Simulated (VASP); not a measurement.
A run of VASP 6.6.1:

The input INCAR:

```
SYSTEM = YMg3
PREC = Accurate ; ENCUT = 520
EDIFF = 1E-6 ; ISMEAR = 0
SIGMA = 0.1 ; LREAL = .False.
LASPH = .True. ; NELM = 100
ALGO = Normal ; ISIF = 2
LWAVE = .False. ; LCHARG = .True.
GGA = PE ; IVDW = 12
LELF = .True. ; LVHAR = .True.
NBANDS = 16
```

The input KPOINTS:

```
Automatic mesh
0
Gamma
  4 4 4
  0 0 0
```

Contents of POSCAR:

```
YMg3
1.0
    0.0000000000      3.6497826600      3.6497826600
    3.6497826600      0.0000000000      3.6497826600
    3.6497826600      3.6497826600      0.0000000000
Y Mg
1 3
Direct
    0.0000000000      0.0000000000      0.0000000000
    0.2500000000      0.2500000000      0.2500000000
    0.5000000000      0.5000000000      0.5000000000
    0.7500000000      0.7500000000      0.7500000000
```

Potentials or basis: VASP PAW PBE potentials, release 64 (Y_sv, Mg).

Launch:

```bash
$ cat potpaw_PBE.64/Y_sv/POTCAR potpaw_PBE.64/Mg/POTCAR > POTCAR
$ mpirun -np 1 vasp_std > vasp.out
```

Hardware: 1 thread of Intel(R) Xeon(R) 6975P-C (Granite Rapids), with other jobs on the host.

Estimate the wall time of this run.

Wall time 12 s on 1 thread of Intel(R) Xeon(R) 6975P-C (Granite Rapids), with other jobs on the host, peak memory 0.24 GiB. Counts: scf iterations 14, k points 8.
